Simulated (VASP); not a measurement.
# Ta2O5 (Pmmm) in VASP: single point with r2SCAN

Aim: the single point of Ta2O5 with r2SCAN.

Program: VASP 6.6.1. These are calculated values, not measurements. Logs are shortened: lines on timing, memory, paths and dates and some standing lists are left out, and cuts for length are marked.

### 1 The cell of the first run

It takes space group Pmmm (No. 47, orthorhombic). The conventional cell has a = 3.849 Å, b = 4.050 Å, c = 6.779 Å, α = 90.00°, β = 90.00°, γ = 90.00°. Ta (site symmetry mmm) has 6 O at 2.03 to 2.28 Å as nearest neighbours. Ta (site symmetry mmm) is surrounded by 6 O at 1.92 to 2.17 Å. O (site symmetry mmm) has 2 Ta at 2.03 Å as nearest neighbours. Around O (site symmetry mm2) lie 3 Ta at 2.17 to 2.28 Å and 1 O at 2.44 Å. Around O (site symmetry mmm) lie 2 Ta at 2.03 Å. O (site symmetry mmm) is surrounded by 2 Ta at 1.92 Å.

The cell comes from a database or a generator and needn't be the stable form of this composition.

### 2 Single point, r2SCAN (strain +0.050 along x and y, +0.050 along z, atoms carried along)

File POSCAR:

```
Ta2O5
1.0
    3.8489355157      0.0000000000      0.0000000000
    0.0000000000      4.0502140120      0.0000000000
    0.0000000000      0.0000000000      6.7789971172
Ta O
2 5
Direct
    0.5000000000      0.0000000000      0.5000000000
    0.0000000000      0.0000000000      0.0000000000
    0.5000000000      0.5000000000      0.5000000000
    0.0000000000      0.0000000000      0.6796671575
    0.0000000000      0.5000000000      0.0000000000
    0.5000000000      0.0000000000      0.0000000000
    0.0000000000      0.0000000000      0.3203328425
```

File INCAR.step1:

```
SYSTEM = Ta2O5
ALGO = Normal ; EDIFF = 1E-4
ENCUT = 520 ; GGA = PE
ISMEAR = 0 ; LASPH = .TRUE.
LCHARG = .FALSE. ; LREAL = .FALSE.
LWAVE = .TRUE. ; NBANDS = 35
NELM = 100 ; PREC = Accurate
SIGMA = 0.05
```

File INCAR.step2:

```
SYSTEM = Ta2O5
ALGO = Normal ; EDIFF = 1E-6
ENCUT = 520 ; ISIF = 2
ISMEAR = 0 ; ISTART = 1
LASPH = .TRUE. ; LCHARG = .FALSE.
LMIXTAU = .TRUE. ; LREAL = .FALSE.
LWAVE = .FALSE. ; METAGGA = R2SCAN
NBANDS = 35 ; NELM = 100
PREC = Accurate ; SIGMA = 0.05
```

File KPOINTS:

```
k-points
0
G
  8 8 4
  0 0 0
```

Potentials or basis: VASP PAW PBE potentials, release 64 (Ta_pv, O).

Started as:

```bash
> cat potpaw_PBE.64/Ta_pv/POTCAR potpaw_PBE.64/O/POTCAR > POTCAR
> cp INCAR.step1 INCAR
> mpirun -np 1 vasp_std > vasp.out
> cp INCAR.step2 INCAR
> mpirun -np 1 vasp_std > vasp.out
```

OUTCAR:

```text
SYSTEM = Ta2O5
   EDIFF = 1E-6
   ENCUT = 520
   ISIF = 2
   ISMEAR = 0
   ISTART = 1
   LASPH = .TRUE.
   LREAL = .FALSE.
   METAGGA = R2SCAN
   NELM = 100
   PREC = Accurate

 ion  position               nearest neighbor table
   1  0.500  0.000  0.500-   3 2.03   3 2.03   7 2.28   4 2.28   4 2.28   7 2.28
   2  0.000  0.000  0.000-   6 1.92   6 1.92   5 2.03   5 2.03   4 2.17   7 2.17
   3  0.500  0.500  0.500-   1 2.03   1 2.03
   4  0.000  0.000  0.680-   2 2.17   1 2.28   1 2.28
   5  0.000  0.500  0.000-   2 2.03   2 2.03
   6  0.500  0.000  0.000-   2 1.92   2 1.92
   7  0.000  0.000  0.320-   2 2.17   1 2.28   1 2.28

  LATTYP: Found a simple orthorhombic cell.
 ALAT       =     3.8489355157
 B/A-ratio  =     1.0522945878
 C/A-ratio  =     1.7612654433

  Lattice vectors:

 A1 = (   3.8489355157,   0.0000000000,   0.0000000000)
 A2 = (   0.0000000000,   4.0502140120,   0.0000000000)
 A3 = (   0.0000000000,   0.0000000000,   6.7789971172)

Analysis of symmetry for initial positions (statically):
=====================================================================
 Subroutine PRICEL returns:
 Original cell was already a primitive cell.

 Routine SETGRP: Setting up the symmetry group for a
 simple orthorhombic supercell.

 Subroutine GETGRP returns: Found  8 space group operations
 (whereof  8 operations were pure point group operations)
 out of a pool of  8 trial point group operations.

The static configuration has the point symmetry D_2h.

Analysis of symmetry for dynamics (positions and initial velocities):
=====================================================================
 Subroutine PRICEL returns:
 Original cell was already a primitive cell.

 Routine SETGRP: Setting up the symmetry group for a
 simple orthorhombic supercell.

 Subroutine GETGRP returns: Found  8 space group operations
 (whereof  8 operations were pure point group operations)
 out of a pool of  8 trial point group operations.

The dynamic configuration has the point symmetry D_2h.

 Subroutine INISYM returns: Found  8 space group operations
 (whereof  8 operations are pure point group operations),
 and found     1 'primitive' translations

----------------------------------------------------------------------------------------

                                     Primitive cell

  volume of cell :     105.6779

  direct lattice vectors                    reciprocal lattice vectors
     3.848935516  0.000000000  0.000000000     0.259812095  0.000000000  0.000000000
     0.000000000  4.050214012  0.000000000     0.000000000  0.246900533  0.000000000
     0.000000000  0.000000000  6.778997117     0.000000000  0.000000000  0.147514445

  length of vectors
     3.848935516  4.050214012  6.778997117     0.259812095  0.246900533  0.147514445

  position of ions in fractional coordinates (direct lattice)
     0.500000000  0.000000000  0.500000000
     0.000000000  0.000000000  0.000000000
     0.500000000  0.500000000  0.500000000
     0.000000000  0.000000000  0.679667157
     0.000000000  0.500000000  0.000000000
     0.500000000  0.000000000  0.000000000
     0.000000000  0.000000000  0.320332843

  ion indices of the primitive-cell ions
   primitive index   ion index
                 1           1
                 2           2
                 3           3
                 4           4
                 5           5
                 6           6
                 7           7

----------------------------------------------------------------------------------------

 KPOINTS: k-points

Automatic generation of k-mesh.
 Grid dimensions read from file:
 generate k-points for:    8    8    4

 Generating k-lattice:

  Cartesian coordinates                     Fractional coordinates (reciprocal lattice)
     0.032476512  0.000000000  0.000000000     0.125000000  0.000000000  0.000000000
     0.000000000  0.030862567  0.000000000     0.000000000  0.125000000  0.000000000
     0.000000000  0.000000000  0.036878611     0.000000000  0.000000000  0.250000000

  Length of vectors
     0.032476512  0.030862567  0.036878611

  Shift w.r.t. Gamma in fractional coordinates (k-lattice)
     0.000000000  0.000000000  0.000000000

 Subroutine IBZKPT returns following result:
 ===========================================

 Found     75 irreducible k-points:

 Following reciprocal coordinates:
            Coordinates               Weight
  0.000000  0.000000  0.000000      1.000000
  0.125000  0.000000  0.000000      2.000000
  0.250000  0.000000  0.000000      2.000000
  0.375000  0.000000  0.000000      2.000000
  0.500000  0.000000  0.000000      1.000000
  0.000000  0.125000  0.000000      2.000000
[... 16 lines left out ...]
  0.250000  0.500000  0.000000      2.000000
  0.375000  0.500000  0.000000      2.000000
 [... further k-points ...]
   k-points           NKPTS =     75   k-points in BZ     NKDIM =     75   number of bands    NBANDS=     35
   number of dos      NEDOS =    301   number of ions     NIONS =      7
   total plane-waves  NPLWV =  45000
   dimension x,y,z NGX =    30 NGY =   30 NGZ =   50
   dimension x,y,z NGXF=    60 NGYF=   60 NGZF=  100
   ions per type =               2   5
   NGX,Y,Z   is equivalent  to a cutoff of  12.96, 12.31, 12.26 a.u.
   NGXF,Y,Z  is equivalent  to a cutoff of  25.92, 24.63, 24.52 a.u.
 SYSTEM =  Ta2O5
   PREC   = accura    normal or accurate (medium, high low for compatibility)
   ISTART =      1    job   : 0-new  1-cont  2-samecut
   ICHARG =      0    charge: 1-file 2-atom 10-const
   ISPIN  =      1    spin polarized calculation?
   LNONCOLLINEAR =      F non collinear calculations
   LSORBIT =      F    spin-orbit coupling
   LASPH  =      T    aspherical Exc in radial PAW
   ENCUT  =  520.0 eV  38.22 Ry    6.18 a.u.   7.16  7.53 12.60*2*pi/ulx,y,z
   NELM   =    100;   NELMIN=  2; NELMDL=  0     # of ELM steps
   EDIFF  = 0.1E-05   stopping-criterion for ELM
   LREAL  =      F    real-space projection
   EDIFFG = 0.1E-04   stopping-criterion for IOM
   NSW    =      0    number of steps for IOM
   IBRION =     -1    ionic relax: 0-MD 1-quasi-New 2-CG
   NFREE  =      0    steps in history (QN), initial steepest desc. (CG)
   ISIF   =      2    stress and relaxation
   ISYM   =      2    0-nonsym 1-usesym 2-fastsym
   POTIM  = 0.5000    time-step for ionic-motion
   TEBEG  =    0.0;   TEEND  =   0.0 temperature during run
   PSTRESS=    0.0 pullay stress
   NELECT =      52.0000    total number of electrons
   NUPDOWN=      -1.0000    fix difference up-down
   EMIN   =  10.00;   EMAX   =-10.00  energy-range for DOS
   EFERMI =   0.00;   METHOD = LEGACY
   ISMEAR =     0;   SIGMA  =   0.05  broadening in eV -4-tet -1-fermi 0-gaus
   EFERMI_NEDOS =   21; number of points for ismear=-14 and -15
   IALGO  =     38    algorithm
   IMIX   =      4    mixing-type and parameters
     AMIX     =   0.40;   BMIX     =  1.00
     AMIX_MAG =   1.60;   BMIX_MAG =  1.00
  volume/ion in A,a.u.               =      15.10       101.88
  Fermi-wavevector in a.u.,A,eV,Ry     =   1.292453  2.442381 22.727627  1.670433
  Thomas-Fermi vector in A             =   2.424160
   LORBIT       =      0    0 simple, 1 ext, 2 COOP (PROOUT), +10 PAW based schemes
   METAGGA = R2SCAN    functional components
   LHFCALC =     F    Hartree Fock is set to
   AEXX    =    0.0000 exact exchange contribution
   IVDW    =     0    specifies the selected vdW correction
   LEPSILON=     F    determine dielectric tensor
   LRPA    =     F    only Hartree local field effects (RPA)
 non-spin polarized calculation
 Gauss-broadening in eV      SIGMA  =   0.05
  energy-cutoff  :      520.00
  volume of cell :      105.68
 maximum number of plane-waves:      2875
 NGX is ok and might be reduce to    30
   NGX = 15   NGY = 15   NGZ = 25

 number of electron      51.9999991 magnetization

 Free energy of the ion-electron system (eV)
  ---------------------------------------------------
  ext. energy  EPLUGINS =         0.00000000
  ---------------------------------------------------
  free energy    TOTEN  =      -145.00271133 eV

  energy without entropy =     -145.00271132  energy(sigma->0) =     -145.00271133

 E-fermi :   1.1418     XC(G=0): -10.3517

 val. band max:        0.9743403090   @ k =   0.5000   0.5000   0.5000
 cond. band min:       1.3012865048   @ k =   0.5000   0.0000   0.0000
 fundamental gap:      0.3269461958
 Fermi energy:         1.1418496555

 k-point     1 :       0.0000    0.0000    0.0000
  band No.  band energies     occupation
      1     -37.5567      2.00000
      2     -37.1488      2.00000
      3     -37.1293      2.00000
      4     -35.2172      2.00000
      5     -35.2042      2.00000
      6     -34.9556      2.00000
[... 27 lines left out ...]
     34       6.1600      0.00000
     35       6.3170      0.00000

 k-point     2 :       0.1250    0.0000    0.0000
  band No.  band energies     occupation
      1     -37.5554      2.00000
      2     -37.1485      2.00000
      3     -37.1372      2.00000
      4     -35.2266      2.00000
      5     -35.2164      2.00000
      6     -34.9548      2.00000
[... 27 lines left out ...]
     34       5.8963      0.00000
     35       6.2727      0.00000

 k-point     3 :       0.2500    0.0000    0.0000
  band No.  band energies     occupation
      1     -37.5521      2.00000
      2     -37.1564      2.00000
      3     -37.1477      2.00000
      4     -35.2802      2.00000
      5     -35.2146      2.00000
      6     -34.9529      2.00000
[... 27 lines left out ...]
     34       5.3268      0.00000
     35       6.6613      0.00000
[... 723 lines left out ...]
 k-point    23 :       0.2500    0.5000    0.0000
  band No.  band energies     occupation
      1     -37.5499      2.00000
      2     -37.2142      2.00000
      3     -37.1541      2.00000
      4     -35.2777      2.00000
      5     -35.2121      2.00000
      6     -35.0247      2.00000
[... 27 lines left out ...]
     34       6.6104      0.00000
     35       8.6612      0.00000

 k-point    24 :       0.3750    0.5000    0.0000
  band No.  band energies     occupation
      1     -37.5466      2.00000
      2     -37.2133      2.00000
      3     -37.1731      2.00000
      4     -35.3303      2.00000
      5     -35.2103      2.00000
      6     -35.0227      2.00000
[... 27 lines left out ...]
     34       7.3125      0.00000
     35       8.4208      0.00000

 [... further k-points ...]

------------------------ aborting loop because EDIFF is reached ----------------------------------------

  FORCE on cell =-STRESS in cart. coord.  units (eV):
  Direction    XX          YY          ZZ          XY          YZ          ZX
  --------------------------------------------------------------------------------------
  -------------------------------------------------------------------------------------
  Total      -20.0827813    -20.5682344    -10.7617448      0.0000000      0.0000000      0.0000000
  in kB     -304.4741205   -311.8340532   -163.1583163      0.0000000      0.0000000      0.0000000
  external PRESSURE =    -259.8221634 kB  Pullay stress =       0.0000000 kB

 VOLUME and BASIS-vectors are now :
 -----------------------------------------------------------------------------
  energy-cutoff  :      520.00
  volume of cell :      105.68
      direct lattice vectors                 reciprocal lattice vectors
     3.848935516  0.000000000  0.000000000     0.259812095  0.000000000  0.000000000
     0.000000000  4.050214012  0.000000000     0.000000000  0.246900533  0.000000000
     0.000000000  0.000000000  6.778997117     0.000000000  0.000000000  0.147514445

 POSITION                                       TOTAL-FORCE (eV/Angst)
 -----------------------------------------------------------------------------------
      1.92447      0.00000      3.38950         0.000000      0.000000      0.000000
      0.00000      0.00000      0.00000         0.000000      0.000000      0.000000
      1.92447      2.02511      3.38950         0.000000      0.000000      0.000000
      0.00000      0.00000      4.60746         0.000000      0.000000      0.146276
      0.00000      2.02511      0.00000         0.000000      0.000000      0.000000
      1.92447      0.00000      0.00000         0.000000      0.000000      0.000000
      0.00000      0.00000      2.17154         0.000000      0.000000     -0.146276
 -----------------------------------------------------------------------------------
    total drift:                                0.000000     -0.000000      0.000000

  FREE ENERGIE OF THE ION-ELECTRON SYSTEM (eV)
  ---------------------------------------------------
  free  energy   TOTEN  =      -145.0027113314 eV

  energy  without entropy=     -145.0027113200  energy(sigma->0) =     -145.00271133
```

It took 18 min on 1 thread of Intel Xeon Platinum 8375C at 2.90GHz (Ice Lake), shared host; peak memory 0.36 GiB.

What came out:

```
Free energy            : -145.0027 eV
Pressure               : -26.0 GPa
Largest force          : 0.146 eV/Å
Band gap on the k mesh : 0.33 eV, indirect (least direct gap 0.53 eV)
```

Forces on the atoms (eV/Å):
```
Ta   0.000  0.000  0.000
Ta   0.000  0.000  0.000
O    0.000  0.000  0.000
O    0.000  0.000  0.146
O    0.000  0.000  0.000
O    0.000  0.000  0.000
O    0.000  0.000 -0.146
```

Levels at points of the mesh, in eV from the valence-band top:
```
           k point  band 22  band 23  band 24  band 25  band 26  band 27  band 28  band 29  band 30  band 31
(0.00, 0.00, 0.00)    -1.91    -1.59    -1.07    -0.89    -0.64     0.41     0.89     1.07     2.07     2.40
(0.50, 0.00, 0.00)    -2.21    -1.99    -1.63    -1.32    -1.06     0.33     0.48     2.07     2.59     3.11
(0.00, 0.50, 0.00)    -2.23    -2.19    -2.17    -1.50    -0.81     0.60     2.12     3.26     3.33     4.43
(0.50, 0.50, 0.00)    -2.49    -2.21    -1.49    -0.90     0.00     0.53     2.60     2.96     3.72     5.22
(0.00, 0.00, 0.50)    -2.22    -2.06    -1.11    -1.09    -0.64     0.88     0.90     1.26     2.40     2.63
(0.50, 0.00, 0.50)    -2.32    -2.14    -1.34    -1.27    -1.06     0.36     0.72     1.49     2.29     3.45
(0.00, 0.50, 0.50)    -2.33    -2.32    -2.18    -1.51    -1.31     1.04     2.66     3.26     3.33     4.88
(0.50, 0.50, 0.50)    -3.25    -2.82    -2.06    -0.88     0.00     0.78     2.35     2.98     3.69     5.12
```

Caveat: so large a pressure means that the cell lies far from this level's equilibrium, or that cutoff or potentials fall short; the potentials were made for another functional, which shifts forces and pressure; spin-orbit coupling is left out, which moves the levels of the heavy elements. A k mesh can miss the band edges.
